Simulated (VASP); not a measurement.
# LuHg in VASP: further runs, part 2 of 2

VASP 6.6.1.

## (3) Single point, LDA

The input, INCAR:

```
SYSTEM = LuHg
  PREC = Accurate
  ENCUT = 520
  EDIFF = 1E-6
  ISMEAR = -1
  SIGMA = 0.05
  LREAL = .False.
  LASPH = .True.
  NELM = 60
  ALGO = Normal
  ISIF = 2
  LWAVE = .False.
  LCHARG = .False.
  GGA = CA
  NBANDS = 26
```

The input, KPOINTS:

```
regular mesh
0
Gamma
  5 5 5
  0 0 0
```

The input, POSCAR:

```
LuHg
1.0
    3.6070000000      0.0000000000      0.0000000000
    0.0000000000      3.6070000000      0.0000000000
    0.0000000000      0.0000000000      3.6070000000
Lu Hg
1 1
Direct
    0.5000000000      0.5000000000      0.5000000000
    0.0000000000      0.0150000000      0.0000000000
```

Potentials or basis: VASP PAW PBE potentials, release 64 (Lu, Hg).

Started as:

```
> cat potpaw_PBE.64/Lu/POTCAR potpaw_PBE.64/Hg/POTCAR > POTCAR
> mpirun -np 1 vasp_std > vasp.out
```

OUTCAR:

```text
SYSTEM = LuHg
   PREC = Accurate
   ENCUT = 520
   EDIFF = 1E-6
   ISMEAR = -1
   LREAL = .False.
   LASPH = .True.
   NELM = 60
   ISIF = 2
   GGA = CA

 ion  position               nearest neighbor table
   1  0.500  0.500  0.500-   2 3.09   2 3.09   2 3.09   2 3.09   2 3.16   2 3.16   2 3.16   2 3.16

   2  0.000  0.015  0.000-   1 3.09   1 3.09   1 3.09   1 3.09   1 3.16   1 3.16   1 3.16   1 3.16

  LATTYP: Found a simple cubic cell.
 ALAT       =     3.6070000000

  Lattice vectors:

 A1 = (   3.6070000000,   0.0000000000,   0.0000000000)
 A2 = (   0.0000000000,   3.6070000000,   0.0000000000)
 A3 = (   0.0000000000,   0.0000000000,   3.6070000000)

Analysis of symmetry for initial positions (statically):
=====================================================================
 Subroutine PRICEL returns:
 Original cell was already a primitive cell.

 Routine SETGRP: Setting up the symmetry group for a
 simple cubic supercell.

[... 153 lines left out ...]
  ext. energy  EPLUGINS =         0.00000000
  ---------------------------------------------------
  free energy    TOTEN  =        -7.22160891 eV

  energy without entropy =       -7.19065434  energy(sigma->0) =       -7.20613162

 E-fermi :   3.4070     XC(G=0): -11.6966

 val. band max:        3.4049364709   @ k =   0.2000   0.2000   0.2000
 cond. band min:       3.4166550293   @ k =   0.2000   0.2000   0.2000
 fundamental gap:      0.0117185583
 Fermi energy:         3.4069801573

 k-point     1 :       0.0000    0.0000    0.0000
  band No.  band energies     occupation
      1     -53.1672      2.00000
      2     -23.9491      2.00000
      3     -23.9491      2.00000
      4     -23.9474      2.00000
      5      -5.4993      2.00000
      6      -4.7124      2.00000
[... 511 lines left out ...]
     25      10.3820      0.00000
     26      10.7146      0.00000

------------------------ aborting loop because EDIFF is reached ----------------------------------------

  FORCE on cell =-STRESS in cart. coord.  units (eV):
  Direction    XX          YY          ZZ          XY          YZ          ZX
  --------------------------------------------------------------------------------------
  -------------------------------------------------------------------------------------
  Total       -1.0785976     -1.0667162     -1.0785976      0.0000000      0.0000000      0.0000000
  in kB      -36.8240549    -36.4184155    -36.8240549      0.0000000      0.0000000      0.0000000
  external PRESSURE =     -36.6888418 kB  Pullay stress =       0.0000000 kB

 VOLUME and BASIS-vectors are now :
 -----------------------------------------------------------------------------
  energy-cutoff  :      520.00
  volume of cell :       46.93
      direct lattice vectors                 reciprocal lattice vectors
     3.607000000  0.000000000  0.000000000     0.277238703  0.000000000  0.000000000
     0.000000000  3.607000000  0.000000000     0.000000000  0.277238703  0.000000000
     0.000000000  0.000000000  3.607000000     0.000000000  0.000000000  0.277238703

 POSITION                                       TOTAL-FORCE (eV/Angst)
 -----------------------------------------------------------------------------------
      1.80350      1.80350      1.80350        -0.000000      0.081653      0.000000
      0.00000      0.05411      0.00000         0.000000     -0.081653     -0.000000
 -----------------------------------------------------------------------------------
    total drift:                                0.000000      0.000241     -0.000000

  FREE ENERGIE OF THE ION-ELECTRON SYSTEM (eV)
  ---------------------------------------------------
  free  energy   TOTEN  =        -7.2216089104 eV

  energy  without entropy=       -7.1906543353  energy(sigma->0) =       -7.20613162
```

stdout:

```text
POSCAR found type information on POSCAR LuHg
 POSCAR found :  2 types and       2 ions
 scaLAPACK will be used
 -----------------------------------------------------------------------------
|                                                                             |
|                                                                             |
|     You enforced a specific xc type in the INCAR file but a different       |
|     I HOPE YOU KNOW WHAT YOU ARE DOING!                                     |
|                                                                             |
 -----------------------------------------------------------------------------

 LDA part: xc-table for (Slater(with rela. corr.)+CA(PZ))
 , standard interpolation
 POSCAR, INCAR and KPOINTS ok, starting setup
 FFT: planning ... GRIDC
 FFT: planning ... GRID_SOFT
 FFT: planning ... GRID
 WAVECAR not read
 entering main loop
```

Wall time 14 s (1 thread of Intel Xeon 6975P-C, shared host); peak memory 0.16 GiB.

What came out:

```
Free energy            : -7.2216 eV
Pressure               : -3.7 GPa
Largest force          : 0.082 eV/Å
Band gap on the k mesh : zero (an odd number of electrons leaves a band half filled)
```

Forces in eV/Å, atoms in the order of the input:
```
Lu   0.000  0.082  0.000
Hg   0.000 -0.082  0.000
```

Caveat: the PAW data sets were made with another functional, which shifts forces and pressure a little; spin-orbit coupling is left out, which moves the levels of the heavy elements.

## (4) Single point, LDA

The input, INCAR:

```
SYSTEM = LuHg
PREC = Accurate
ENCUT = 520
EDIFF = 1E-7
ISMEAR = -1
SIGMA = 0.05
LREAL = .FALSE.
LASPH = .TRUE.
NELM = 100
ALGO = Normal
ISIF = 2
LWAVE = .FALSE.
LCHARG = .TRUE.
GGA = CA
LELF = .TRUE.
LVHAR = .TRUE.
NBANDS = 26
```

The input, KPOINTS:

```
regular mesh
0
G
  5 5 5
  0 0 0
```

POSCAR, as its differences from that of step 3:

```diff
@@ -9,2 +9,2 @@
     0.5000000000      0.5000000000      0.5000000000
-    0.0000000000      0.0150000000      0.0000000000
+    0.0000000000      0.0300000000      0.0000000000
```

Potentials or basis: VASP PAW PBE potentials, release 64 (Lu, Hg).

Started as:

```
> cat potpaw_PBE.64/Lu/POTCAR potpaw_PBE.64/Hg/POTCAR > POTCAR
> mpirun -np 1 vasp_std > vasp.out
```

OUTCAR:

```text
SYSTEM = LuHg
   PREC = Accurate
   ENCUT = 520
   EDIFF = 1E-7
   ISMEAR = -1
   LREAL = .FALSE.
   LASPH = .TRUE.
   NELM = 100
   ISIF = 2
   GGA = CA

 ion  position               nearest neighbor table
   1  0.500  0.500  0.500-   2 3.06   2 3.06   2 3.06   2 3.06   2 3.19   2 3.19   2 3.19   2 3.19

   2  0.000  0.030  0.000-   1 3.06   1 3.06   1 3.06   1 3.06   1 3.19   1 3.19   1 3.19   1 3.19

  LATTYP: Found a simple cubic cell.
 ALAT       =     3.6070000000

[... 701 lines left out ...]

------------------------ aborting loop because EDIFF is reached ----------------------------------------

  FORCE on cell =-STRESS in cart. coord.  units (eV):
  Direction    XX          YY          ZZ          XY          YZ          ZX
  --------------------------------------------------------------------------------------
  -------------------------------------------------------------------------------------
  Total       -1.0214297     -0.9824211     -1.0214297      0.0000000      0.0000000      0.0000000
  in kB      -34.8723052    -33.5405219    -34.8723052      0.0000000      0.0000000      0.0000000
  external PRESSURE =     -34.4283775 kB  Pullay stress =       0.0000000 kB

 VOLUME and BASIS-vectors are now :
 -----------------------------------------------------------------------------
  energy-cutoff  :      520.00
  volume of cell :       46.93
      direct lattice vectors                 reciprocal lattice vectors
     3.607000000  0.000000000  0.000000000     0.277238703  0.000000000  0.000000000
     0.000000000  3.607000000  0.000000000     0.000000000  0.277238703  0.000000000
     0.000000000  0.000000000  3.607000000     0.000000000  0.000000000  0.277238703

 POSITION                                       TOTAL-FORCE (eV/Angst)
 -----------------------------------------------------------------------------------
      1.80350      1.80350      1.80350        -0.000000      0.163331      0.000000
      0.00000      0.10821      0.00000         0.000000     -0.163331     -0.000000
 -----------------------------------------------------------------------------------
    total drift:                                0.000000     -0.000419     -0.000000

  FREE ENERGIE OF THE ION-ELECTRON SYSTEM (eV)
  ---------------------------------------------------
  free  energy   TOTEN  =        -7.2149873837 eV

  energy  without entropy=       -7.1847731153  energy(sigma->0) =       -7.19988025
```

OSZICAR:

```text
N       E                     dE             d eps       ncg     rms          rms(c)
DAV:   1     0.223007207458E+03    0.22301E+03   -0.15684E+04  1228   0.457E+03
DAV:   2     0.117702438327E+02   -0.21124E+03   -0.20297E+03  1048   0.523E+02
DAV:   3    -0.682644964019E+01   -0.18597E+02   -0.18228E+02  1146   0.109E+02
DAV:   4    -0.776546272579E+01   -0.93901E+00   -0.92575E+00  1352   0.179E+01
DAV:   5    -0.778532091886E+01   -0.19858E-01   -0.19807E-01  1160   0.274E+00    0.630E+00
DAV:   6    -0.726045960769E+01    0.52486E+00   -0.14777E+00  1284   0.123E+01    0.352E+00
DAV:   7    -0.722794437569E+01    0.32515E-01   -0.12274E-01  1354   0.438E+00    0.173E+00
DAV:   8    -0.721514504982E+01    0.12799E-01   -0.23072E-02  1404   0.129E+00    0.135E-01
DAV:   9    -0.721496483872E+01    0.18021E-03   -0.12956E-03  1358   0.658E-01    0.831E-02
DAV:  10    -0.721498553687E+01   -0.20698E-04   -0.13563E-04  1394   0.116E-01    0.224E-02
DAV:  11    -0.721498761252E+01   -0.20756E-05   -0.17604E-05  1106   0.347E-02    0.468E-03
DAV:  12    -0.721498736271E+01    0.24981E-06   -0.13143E-06  1352   0.171E-02    0.218E-03
DAV:  13    -0.721498738368E+01   -0.20975E-07   -0.20435E-07   822   0.996E-03
   1 F= -.72149874E+01 E0= -.71998802E+01  d E =-.302143E-01
```

stdout:

```text
POSCAR found type information on POSCAR LuHg
 POSCAR found :  2 types and       2 ions
 scaLAPACK will be used
 -----------------------------------------------------------------------------
|                                                                             |
|                                                                             |
|     You enforced a specific xc type in the INCAR file but a different       |
|     I HOPE YOU KNOW WHAT YOU ARE DOING!                                     |
|                                                                             |
 -----------------------------------------------------------------------------

 LDA part: xc-table for (Slater(with rela. corr.)+CA(PZ))
 , standard interpolation
 POSCAR, INCAR and KPOINTS ok, starting setup
 FFT: planning ... GRIDC
 FFT: planning ... GRID_SOFT
 FFT: planning ... GRID
 WAVECAR not read
 entering main loop
```

Run time: 14 s. Hardware: 1 thread of Intel Xeon 6975P-C, shared host; peak memory 0.17 GiB.

Results:

```
Free energy            : -7.2150 eV
Pressure               : -3.4 GPa
Largest force          : 0.163 eV/Å
Band gap on the k mesh : zero (an odd number of electrons leaves a band half filled)
```

Forces in eV/Å, atoms in the order of the input:
```
Lu   0.000  0.163  0.000
Hg   0.000 -0.163  0.000
```

Stress tensor (GPa, compression positive):
```
-3.49  0.00  0.00
 0.00 -3.35  0.00
 0.00  0.00 -3.49
```

Levels at points of the mesh, in eV from the Fermi level:
| k point | band 14 | band 15 | band 16 | band 17 | band 18 | band 19 | band 20 | band 21 | band 22 | band 23 |
| --- | --- | --- | --- | --- | --- | --- | --- | --- | --- | --- |
| (0.00, 0.00, 0.00) | -5.61 | -5.61 | -5.60 | -5.59 | 0.32 | 0.37 | 4.23 | 4.23 | 4.31 | 4.52 |

Caveat: the PAW data sets were made with another functional, which shifts forces and pressure a little; spin-orbit coupling is left out, which moves the levels of the heavy elements.
